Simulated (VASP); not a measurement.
# Lattice of KNi2S2 across functionals and dispersion corrections, part 2 of 7

Aim: relax KNi2S2 at several levels and hold each cell against experiment. The start is a cell from a database of measured crystal structures.

VASP 6.6.1, plane waves and PAW; the level of theory is named at each step.

So far. Step 2 (Magnetic order: ferromagnetic): The run ends ferromagnetic with a largest moment of 0.97 μB, and the mesh shows no gap.

## 3. Magnetic order: antiferromagnetic within the cell

This step: LDA, DFT+U (Ni d 4 eV), spin-polarised from an antiferromagnetic start; plane waves and PAW (K_sv, Ni, S) (VASP 6.6.1).

Next, a pattern with opposite moments.

File INCAR:

```
SYSTEM = KNi2S2
PREC = Accurate
ENCUT = 400
EDIFF = 1E-06
NELM = 100
ISMEAR = -1
SIGMA = 0.05
LREAL = .FALSE.
ALGO = Normal
GGA = CA
NBANDS = 29
ISPIN = 2
MAGMOM = 0 1 -1 0 0
LDAU = .TRUE.
LDAUTYPE = 2
LDAUL = -1 2 -1
LDAUU = 0 4 0
LDAUJ = 0 0 0
LDAUPRINT = 1
LASPH = .TRUE.
LMAXMIX = 4
LORBIT = 11
LWAVE = .FALSE.
LCHARG = .FALSE.
KPAR = 8
ISIF = 2
```

File POSCAR:

```
KNi2S2
1.0
   -1.8955000000      1.8955000000      6.4145000000
    1.8955000000     -1.8955000000      6.4145000000
    1.8955000000      1.8955000000     -6.4145000000
K Ni S
1 2 2
Direct
    0.0000000000      0.0000000000      0.0000000000
    0.7500000000      0.2500000000      0.5000000000
    0.2500000000      0.7500000000      0.5000000000
    0.3600000000      0.3600000000      0.0000000000
    0.6400000000      0.6400000000      0.0000000000
```

File KPOINTS:

```
Automatic mesh
0
Gamma
8 8 8
0 0 0
```

The projector-augmented-wave data sets are K_sv, Ni and S (PBE family, release 64).

Started as:

```
$ mpirun -np 8 vasp_std
```

The program printed:

```text
[banner, memory and clock lines left out]
running    8 mpi-ranks, on    1 nodes
 distrk:  each k-point on    1 cores,    8 groups
 distr:  one band on    1 cores,    1 groups

 POSCAR found type information on POSCAR K NiS
 POSCAR found :  3 types and       5 ions
 [... a notice as in an earlier step ...]

 [... a notice as in an earlier step ...]

 LDA part: xc-table for (Slater(with rela. corr.)+CA(PZ))
 , standard interpolation
 POSCAR, INCAR and KPOINTS ok, starting setup
 FFT: planning ... GRIDC
 FFT: planning ... GRID_SOFT
 FFT: planning ... GRID
 WAVECAR not read
 entering main loop
       N       E                     dE             d eps       ncg     rms          rms(c)
DAV:   1     0.282832581944E+03    0.28283E+03   -0.15747E+04  6844   0.123E+03
DAV:   2     0.414288689008E+01   -0.27869E+03   -0.26778E+03  7032   0.312E+02
DAV:   3    -0.220864847527E+02   -0.26229E+02   -0.25777E+02  8345   0.109E+02
DAV:   4    -0.230106628916E+02   -0.92418E+00   -0.91877E+00 10702   0.193E+01
DAV:   5    -0.230379906006E+02   -0.27328E-01   -0.27315E-01  9958   0.264E+00    0.149E+01
DAV:   6    -0.242824886012E+02   -0.12445E+01   -0.23633E+01  8168   0.749E+01    0.181E+01
DAV:   7    -0.216969210977E+02    0.25856E+01   -0.93943E+00  8419   0.583E+01    0.531E+00
DAV:   8    -0.218410666182E+02   -0.14415E+00   -0.16544E+00 10173   0.109E+01    0.395E+00
DAV:   9    -0.218590039010E+02   -0.17937E-01   -0.28118E-01 10485   0.584E+00    0.257E+00
DAV:  10    -0.218539652280E+02    0.50387E-02   -0.13159E-01 10976   0.544E+00    0.141E+00
DAV:  11    -0.218684967335E+02   -0.14532E-01   -0.14010E-01 10853   0.477E+00    0.391E-01
DAV:  12    -0.218743446402E+02   -0.58479E-02   -0.37799E-02  8203   0.134E+00    0.350E-01
DAV:  13    -0.218749082976E+02   -0.56366E-03   -0.22335E-03 10620   0.756E-01    0.223E-01
DAV:  14    -0.218755189815E+02   -0.61068E-03   -0.22851E-03 10700   0.559E-01    0.108E-01
DAV:  15    -0.218757835337E+02   -0.26455E-03   -0.17501E-03 10676   0.319E-01    0.603E-02
DAV:  16    -0.218758110589E+02   -0.27525E-04   -0.19785E-04 10203   0.148E-01    0.298E-02
DAV:  17    -0.218758084010E+02    0.26579E-05   -0.46615E-05 10874   0.765E-02    0.987E-03
DAV:  18    -0.218758089136E+02   -0.51260E-06   -0.69010E-06  7842   0.250E-02
   1 F= -.21875809E+02 E0= -.21864099E+02  d E =-.234205E-01  mag=     0.0000
```

The job ended after 73 s (8 MPI ranks of Intel Xeon Platinum 8488C (Sapphire Rapids), shared host; peak memory 3 GiB).

Parts of OUTCAR (step 3):

```text
The static configuration has the point symmetry D_4h.

 Found     59 irreducible k-points:

   k-points           NKPTS =     59   k-points in BZ     NKDIM =     59   number of bands    NBANDS=     29

   NELECT =      41.0000    total number of electrons

atom =   2  type =  2  l = 2

 onsite density matrix

spin component  1

  0.9238  0.0000  0.0000  0.0000  0.0000
  0.0000  0.9569 -0.0000  0.0000 -0.0000
  0.0000 -0.0000  0.9434 -0.0000 -0.0000
  0.0000  0.0000 -0.0000  0.9569 -0.0000
  0.0000 -0.0000 -0.0000 -0.0000  0.9107

spin component  2

  0.9395 -0.0000  0.0000 -0.0000 -0.0000
 -0.0000  0.5174  0.0000  0.0000  0.0000
  0.0000  0.0000  0.9272  0.0000  0.0000
 -0.0000  0.0000  0.0000  0.5174 -0.0000
 -0.0000  0.0000  0.0000 -0.0000  0.9296

 occupancies and eigenvectors

  o =  0.5174  v =  0.0000  0.0000  0.0000  0.0000  0.0000  0.0000  0.0270 -0.0000 -0.9996 -0.0000      0.0000  0.0000  0.0000  0.0000  0.0000  0.0000  0.0000  0.0000  0.0000  0.0000
  o =  0.5174  v =  0.0000  0.0000  0.0000  0.0000  0.0000  0.0000 -0.9996 -0.0000 -0.0270  0.0000      0.0000  0.0000  0.0000  0.0000  0.0000  0.0000  0.0000  0.0000  0.0000  0.0000
  o =  0.9107  v =  0.0000 -0.0000 -0.0000  0.0000 -1.0000  0.0000  0.0000  0.0000  0.0000  0.0000      0.0000  0.0000  0.0000  0.0000  0.0000  0.0000  0.0000  0.0000  0.0000  0.0000
  o =  0.9238  v =  1.0000  0.0000  0.0000  0.0000  0.0000  0.0000  0.0000  0.0000  0.0000  0.0000      0.0000  0.0000  0.0000  0.0000  0.0000  0.0000  0.0000  0.0000  0.0000  0.0000
  o =  0.9272  v =  0.0000  0.0000  0.0000  0.0000  0.0000  0.0000  0.0000 -1.0000  0.0000  0.0000      0.0000  0.0000  0.0000  0.0000  0.0000  0.0000  0.0000  0.0000  0.0000  0.0000
  o =  0.9296  v =  0.0000  0.0000  0.0000  0.0000  0.0000  0.0000 -0.0000 -0.0000  0.0000 -1.0000      0.0000  0.0000  0.0000  0.0000  0.0000  0.0000  0.0000  0.0000  0.0000  0.0000
  o =  0.9395  v =  0.0000  0.0000  0.0000  0.0000  0.0000  1.0000  0.0000  0.0000  0.0000  0.0000      0.0000  0.0000  0.0000  0.0000  0.0000  0.0000  0.0000  0.0000  0.0000  0.0000
  o =  0.9434  v =  0.0000 -0.0000  1.0000 -0.0000 -0.0000  0.0000  0.0000  0.0000  0.0000  0.0000      0.0000  0.0000  0.0000  0.0000  0.0000  0.0000  0.0000  0.0000  0.0000  0.0000
  o =  0.9569  v =  0.0000  0.9991  0.0000  0.0432 -0.0000  0.0000  0.0000  0.0000  0.0000  0.0000      0.0000  0.0000  0.0000  0.0000  0.0000  0.0000  0.0000  0.0000  0.0000  0.0000
  o =  0.9569  v =  0.0000 -0.0432  0.0000  0.9991  0.0000  0.0000  0.0000  0.0000  0.0000  0.0000      0.0000  0.0000  0.0000  0.0000  0.0000  0.0000  0.0000  0.0000  0.0000  0.0000

atom =   3  type =  2  l = 2

 onsite density matrix

spin component  1

  0.9395 -0.0000  0.0000  0.0000 -0.0000
 -0.0000  0.5174  0.0000  0.0000  0.0000
  0.0000  0.0000  0.9272  0.0000  0.0000
  0.0000  0.0000  0.0000  0.5174 -0.0000
 -0.0000  0.0000  0.0000 -0.0000  0.9296

spin component  2

  0.9238  0.0000  0.0000 -0.0000  0.0000
  0.0000  0.9569 -0.0000  0.0000  0.0000
  0.0000 -0.0000  0.9434 -0.0000 -0.0000
 -0.0000  0.0000 -0.0000  0.9569 -0.0000
  0.0000  0.0000 -0.0000 -0.0000  0.9107

 occupancies and eigenvectors

  o =  0.5174  v =  0.0000  0.0553  0.0000  0.9985  0.0000  0.0000  0.0000  0.0000  0.0000  0.0000      0.0000  0.0000  0.0000  0.0000  0.0000  0.0000  0.0000  0.0000  0.0000  0.0000
  o =  0.5174  v =  0.0000 -0.9985 -0.0000  0.0553 -0.0000  0.0000  0.0000  0.0000  0.0000  0.0000      0.0000  0.0000  0.0000  0.0000  0.0000  0.0000  0.0000  0.0000  0.0000  0.0000
  o =  0.9107  v =  0.0000  0.0000  0.0000  0.0000  0.0000  0.0000 -0.0000  0.0000 -0.0000 -1.0000      0.0000  0.0000  0.0000  0.0000  0.0000  0.0000  0.0000  0.0000  0.0000  0.0000
  o =  0.9238  v =  0.0000  0.0000  0.0000  0.0000  0.0000  1.0000  0.0000  0.0000  0.0000  0.0000      0.0000  0.0000  0.0000  0.0000  0.0000  0.0000  0.0000  0.0000  0.0000  0.0000
  o =  0.9272  v =  0.0000 -0.0000  1.0000 -0.0000  0.0000  0.0000  0.0000  0.0000  0.0000  0.0000      0.0000  0.0000  0.0000  0.0000  0.0000  0.0000  0.0000  0.0000  0.0000  0.0000
  o =  0.9296  v =  0.0000 -0.0000 -0.0000 -0.0000  1.0000  0.0000  0.0000  0.0000  0.0000  0.0000      0.0000  0.0000  0.0000  0.0000  0.0000  0.0000  0.0000  0.0000  0.0000  0.0000
  o =  0.9395  v =  1.0000  0.0000  0.0000  0.0000  0.0000  0.0000  0.0000  0.0000  0.0000  0.0000      0.0000  0.0000  0.0000  0.0000  0.0000  0.0000  0.0000  0.0000  0.0000  0.0000
  o =  0.9434  v =  0.0000  0.0000  0.0000  0.0000  0.0000  0.0000  0.0000 -1.0000  0.0000 -0.0000      0.0000  0.0000  0.0000  0.0000  0.0000  0.0000  0.0000  0.0000  0.0000  0.0000
  o =  0.9569  v =  0.0000  0.0000  0.0000  0.0000  0.0000  0.0000  0.9965  0.0000  0.0831 -0.0000      0.0000  0.0000  0.0000  0.0000  0.0000  0.0000  0.0000  0.0000  0.0000  0.0000
  o =  0.9569  v =  0.0000  0.0000  0.0000  0.0000  0.0000  0.0000 -0.0831  0.0000  0.9965 -0.0000      0.0000  0.0000  0.0000  0.0000  0.0000  0.0000  0.0000  0.0000  0.0000  0.0000

 E-fermi :   4.2886

 spin component 1
 k-point     1 :       0.0000    0.0000    0.0000
  band No.  band energies     occupation
    ...
     15       2.0180      1.00000
     16       2.6274      1.00000
     17       3.0575      1.00000
     18       3.0575      1.00000
     19       3.1481      1.00000
     20       4.5358      0.00708
     21       5.2566      0.00000
     22       5.2566      0.00000
     23       6.3088      0.00000
     24       7.9232      0.00000
    ...

 k-point     2 :       0.1250    0.0000    0.0000
  band No.  band energies     occupation
    ...
     15       2.0756      1.00000
     16       2.4722      1.00000
     17       2.8038      1.00000
     18       2.8379      1.00000
     19       3.3720      1.00000
     20       4.4186      0.06911
     21       4.9316      0.00000
     22       5.2172      0.00000
     23       6.8383      0.00000
     24       8.3415      0.00000
    ...

 k-point     3 :       0.2500    0.0000    0.0000
  band No.  band energies     occupation
    ...
     16       2.1548      1.00000
     17       2.5668      1.00000
     18       2.6340      1.00000
     19       3.6430      1.00000
     20       4.0858      0.98298
     21       4.6678      0.00051
     22       5.1281      0.00000
     23       7.6140      0.00000
     24       8.6631      0.00000
     25       8.9961      0.00000
    ...

 k-point     4 :       0.3750   -0.0000    0.0000
  band No.  band energies     occupation
    ...
     16       2.0707      1.00000
     17       2.2893      1.00000
     18       2.6001      1.00000
     19       3.8387      0.99988
     20       3.8680      0.99978
     21       4.5044      0.01318
     22       5.0534      0.00000
     23       8.0026      0.00000
     24       8.4826      0.00000
     25       8.8992      0.00000
    ...

  Total       -5.8017513     -5.8017513     -4.7962875      0.0000000     -0.0000000      0.0000000
  in kB     -100.8322157   -100.8322157    -83.3576403      0.0000000     -0.0000000      0.0000000
  external PRESSURE =     -95.0073572 kB  Pullay stress =       0.0000000 kB

 POSITION                                       TOTAL-FORCE (eV/Angst)
 -----------------------------------------------------------------------------------
      0.00000      0.00000      0.00000        -0.000000     -0.000000     -0.000000
      0.00000      1.89550      3.20725        -0.000000     -0.000000     -0.000000
      1.89550      0.00000      3.20725        -0.000000     -0.000000     -0.000000
      0.00000      0.00000      4.61844         0.000000      0.000000     -1.600193
      0.00000      0.00000      8.21056        -0.000000     -0.000000      1.600193
 -----------------------------------------------------------------------------------
    total drift:                                0.000000     -0.000000      0.000000

  FREE ENERGIE OF THE ION-ELECTRON SYSTEM (eV)
  ---------------------------------------------------
  free  energy   TOTEN  =       -21.8758089136 eV

  energy  without entropy=      -21.8523884571  energy(sigma->0) =      -21.86409869

 total charge
# of ion       s       p       d       tot
------------------------------------------
    1        1.956   5.514   0.041   7.511
    2        0.375   0.414   8.493   9.283
    3        0.375   0.414   8.493   9.283
    4        1.317   2.314   0.000   3.630
    5        1.317   2.314   0.000   3.630
--------------------------------------------------
tot          5.340  10.970  17.027  33.337

 magnetization (x)
# of ion       s       p       d       tot
------------------------------------------
    1        0.000   0.000   0.000   0.000
    2        0.005   0.009   0.861   0.874
    3       -0.005  -0.009  -0.861  -0.874
    4        0.000   0.000   0.000   0.000
    5        0.000   0.000   0.000   0.000
--------------------------------------------------
tot          0.000   0.000   0.000   0.000

[... 7 parts as in an earlier step ...]

[... 4 further parts left out ...]
```

At this level the cell is under a tension of 9.5 GPa, so at these settings it is away from equilibrium.

This step gave:

```yaml
scf_cycles: 18
bands: 29
free_energy_toten: -21.88 eV
energy_at_zero_smearing: -21.86 eV
fermi_energy: 4.289 eV
pressure: -9.501 GPa
```

Spin moment in the PAW sphere by atom:

```
atom  spin moment in the PAW sphere (μB)
  K1                               0.000
 Ni2                               0.874
 Ni3                              -0.874
  S4                               0.000
  S5                               0.000
```

Force by atom:

```
atom  x (eV/Å)  y (eV/Å)  z (eV/Å)  size
  K1      0.00      0.00      0.00  0.00
 Ni2      0.00      0.00      0.00  0.00
 Ni3      0.00      0.00      0.00  0.00
  S4      0.00      0.00     -1.60  1.60
  S5      0.00      0.00      1.60  1.60
```

The energy lies +33.8 meV an atom from the first pattern. The run ends antiferromagnetic with a largest moment of 0.87 μB, and the mesh shows no gap.

(Continued in part 3 of 7.)

[Lines on the potential files, build, host, timing and source positions are cut from VASP's logs without a mark.]

[Logs are printed without paths, hosts, clocks, repeated set-up lines and the standing remarks that a program may print on its own settings, such as how far it seeks lower states.]

[Hosts, paths, dates, database ids (printed as entryN), source tags and the programs' standing remarks are cut or masked in the printed files.]

[A measured line is paired with the nearest computed mode of its activity, which favours agreement.]

[In band tables of VASP the shares of atoms and orbitals are scaled to a sum of 1 inside the atoms' spheres.]
